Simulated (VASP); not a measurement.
# In2Au (Fm-3m) in VASP: settings compared, part 2 of 2

VASP 6.6.1. Earlier steps stand in the parts before.

### 3 Single point, PBEsol

This run uses another cell than the first one, of 22.91 Å³/atom, 2.000 times its volume.

INCAR

```
PREC     = Accurate       # precision mode
ENCUT    = 520            # plane-wave cutoff, eV
EDIFF    = 1E-6           # SCF threshold, eV
ISMEAR   = -1             # smearing method
SIGMA    = 0.05           # smearing width, eV
LREAL    = F              # projectors in reciprocal space
LASPH    = T              # aspherical terms in the spheres
NELM     = 80             # most SCF steps
ALGO     = Normal         # electronic algorithm
ISIF     = 2              # what is computed and relaxed
LWAVE    = F              # write WAVECAR
LCHARG   = F              # write CHGCAR
GGA      = PS             # functional
NBANDS   = 26             # bands
```

KPOINTS

```
regular mesh
0
Gamma
  10 10 10
```

POSCAR

```
In2Au
1.0
    0.0000000000      3.2510000000      3.2510000000
    3.2510000000      0.0000000000      3.2510000000
    3.2510000000      3.2510000000      0.0000000000
In Au
2 1
Direct
    0.2500000000      0.2500000000      0.2500000000
    0.7500000000      0.7500000000      0.7500000000
    0.0000000000      0.0000000000      0.0000000000
```

Potentials or basis: VASP PAW PBE potentials, release 64 (In_d, Au).

Run with:

```
$ cat potpaw_PBE.64/In_d/POTCAR potpaw_PBE.64/Au/POTCAR > POTCAR
$ mpirun -np 1 vasp_std > vasp.out
```

OUTCAR:

```text
PREC = Accurate
   ENCUT = 520
   EDIFF = 1E-6
   ISMEAR = -1
   LREAL = F
   LASPH = T
   NELM = 80
   ISIF = 2
   GGA = PS

 ion  position               nearest neighbor table
   1  0.250  0.250  0.250-   3 2.82   3 2.82   3 2.82   3 2.82   2 3.25   2 3.25   2 3.25   2 3.25
                             2 3.25   2 3.25
   2  0.750  0.750  0.750-   3 2.82   3 2.82   3 2.82   3 2.82   1 3.25   1 3.25   1 3.25   1 3.25
                             1 3.25   1 3.25
   3  0.000  0.000  0.000-   2 2.82   2 2.82   2 2.82   1 2.82   2 2.82   1 2.82   1 2.82   1 2.82

  LATTYP: Found a face centered cubic cell.
 ALAT       =     6.5020000000

  Lattice vectors:

 A1 = (   0.0000000000,   3.2510000000,   3.2510000000)
 A2 = (   3.2510000000,   0.0000000000,   3.2510000000)
 A3 = (   3.2510000000,   3.2510000000,   0.0000000000)

Analysis of symmetry for initial positions (statically):
=====================================================================
 Subroutine PRICEL returns:
 Original cell was already a primitive cell.

 Routine SETGRP: Setting up the symmetry group for a
 face centered cubic supercell.

 Subroutine GETGRP returns: Found 48 space group operations
 (whereof 48 operations were pure point group operations)
 out of a pool of 48 trial point group operations.

The static configuration has the point symmetry O_h .

Analysis of symmetry for dynamics (positions and initial velocities):
=====================================================================
 Subroutine PRICEL returns:
 Original cell was already a primitive cell.

 Routine SETGRP: Setting up the symmetry group for a
 face centered cubic supercell.

 Subroutine GETGRP returns: Found 48 space group operations
 (whereof 48 operations were pure point group operations)
 out of a pool of 48 trial point group operations.

The dynamic configuration has the point symmetry O_h .

 Subroutine INISYM returns: Found 48 space group operations
 (whereof 48 operations are pure point group operations),
 and found     1 'primitive' translations

[... 117 lines left out ...]
  volume/ion in A,a.u.               =      22.91       154.58
  Fermi-wavevector in a.u.,A,eV,Ry     =   1.331829  2.516792 24.133582  1.773768
  Thomas-Fermi vector in A             =   2.460810
   LORBIT       =      0    0 simple, 1 ext, 2 COOP (PROOUT), +10 PAW based schemes
   GGA     = PS    functional components
   LHFCALC =     F    Hartree Fock is set to
   AEXX    =    0.0000 exact exchange contribution
   IVDW    =     0    specifies the selected vdW correction
   LEPSILON=     F    determine dielectric tensor
   LRPA    =     F    only Hartree local field effects (RPA)
 non-spin polarized calculation
  energy-cutoff  :      520.00
  volume of cell :       68.72
 maximum number of plane-waves:      1868
 NGX is ok and might be reduce to    36
   NGX = 17   NGY = 17   NGZ = 17

 number of electron      36.9999987 magnetization

 Free energy of the ion-electron system (eV)
  ---------------------------------------------------
  ext. energy  EPLUGINS =         0.00000000
  ---------------------------------------------------
  free energy    TOTEN  =       -10.64603504 eV

  energy without entropy =      -10.63670876  energy(sigma->0) =      -10.64137190

 E-fermi :   7.9593     XC(G=0): -10.9248

 val. band max:        7.9578403925   @ k =  -0.4000   0.2000   0.0000
 cond. band min:       8.0002052185   @ k =   0.4000   0.1000   0.0000
 fundamental gap:      0.0423648260
 Fermi energy:         7.9592771548

 k-point     1 :       0.0000    0.0000    0.0000
  band No.  band energies     occupation
      1      -6.8704      2.00000
      2      -6.8704      2.00000
      3      -6.7163      2.00000
      4      -6.7163      2.00000
      5      -6.7163      2.00000
      6      -6.4344      2.00000
[... 685 lines left out ...]
     25      17.8100      0.00000
     26      18.0766      0.00000

 [... further k-points ...]

------------------------ aborting loop because EDIFF is reached ----------------------------------------

  FORCE on cell =-STRESS in cart. coord.  units (eV):
  Direction    XX          YY          ZZ          XY          YZ          ZX
  --------------------------------------------------------------------------------------
  -------------------------------------------------------------------------------------
  Total        0.4312068      0.4312068      0.4312068      0.0000000     -0.0000000     -0.0000000
  in kB       10.0534544     10.0534544     10.0534544      0.0000000     -0.0000000     -0.0000000
  external PRESSURE =      10.0534544 kB  Pullay stress =       0.0000000 kB

 VOLUME and BASIS-vectors are now :
 -----------------------------------------------------------------------------
  energy-cutoff  :      520.00
  volume of cell :       68.72
      direct lattice vectors                 reciprocal lattice vectors
     0.000000000  3.251000000  3.251000000    -0.153798831  0.153798831  0.153798831
     3.251000000  0.000000000  3.251000000     0.153798831 -0.153798831  0.153798831
     3.251000000  3.251000000  0.000000000     0.153798831  0.153798831 -0.153798831

 POSITION                                       TOTAL-FORCE (eV/Angst)
 -----------------------------------------------------------------------------------
      1.62550      1.62550      1.62550        -0.000000     -0.000000     -0.000000
      4.87650      4.87650      4.87650         0.000000      0.000000      0.000000
      0.00000      0.00000      0.00000        -0.000000     -0.000000     -0.000000
 -----------------------------------------------------------------------------------
    total drift:                                0.000000      0.000000      0.000000

  FREE ENERGIE OF THE ION-ELECTRON SYSTEM (eV)
  ---------------------------------------------------
  free  energy   TOTEN  =       -10.6460350439 eV

  energy  without entropy=      -10.6367087573  energy(sigma->0) =      -10.64137190
```

OSZICAR:

```text
N       E                     dE             d eps       ncg     rms          rms(c)
DAV:   1     0.337355832784E+03    0.33736E+03   -0.17541E+04  2460   0.187E+03
DAV:   2     0.184922894211E+02   -0.31886E+03   -0.30625E+03  2476   0.436E+02
DAV:   3    -0.105408867467E+02   -0.29033E+02   -0.28589E+02  2874   0.145E+02
DAV:   4    -0.114004674094E+02   -0.85958E+00   -0.85384E+00  2932   0.251E+01
DAV:   5    -0.114423695260E+02   -0.41902E-01   -0.41898E-01  3620   0.502E+00    0.833E+00
DAV:   6    -0.107228982543E+02    0.71947E+00   -0.28764E+00  2598   0.133E+01    0.459E+00
DAV:   7    -0.106661401263E+02    0.56758E-01   -0.15133E-01  3350   0.488E+00    0.261E+00
DAV:   8    -0.106472211342E+02    0.18919E-01   -0.39272E-02  3276   0.239E+00    0.317E-01
DAV:   9    -0.106459948421E+02    0.12263E-02   -0.63538E-03  3328   0.115E+00    0.231E-01
DAV:  10    -0.106460211188E+02   -0.26277E-04   -0.59509E-04  2976   0.245E-01    0.444E-02
DAV:  11    -0.106460293377E+02   -0.82189E-05   -0.16244E-05  2798   0.313E-02    0.158E-02
DAV:  12    -0.106460345309E+02   -0.51931E-05   -0.55843E-06  2172   0.172E-02    0.466E-03
DAV:  13    -0.106460350439E+02   -0.51307E-06   -0.74621E-07  2026   0.722E-03
   1 F= -.10646035E+02 E0= -.10641372E+02  d E =-.932629E-02
```

Wall time 40 s (1 thread of Intel Xeon 6975P-C (Granite Rapids), shared host); peak memory 0.24 GiB.

What came out:

```yaml
Free_energy: -10.6460 eV
Pressure: 1.0 GPa
```

Caveat: the PAW data sets were made with another functional, which shifts forces and pressure a little; spin-orbit coupling is left out, which moves the levels of the heavy elements.
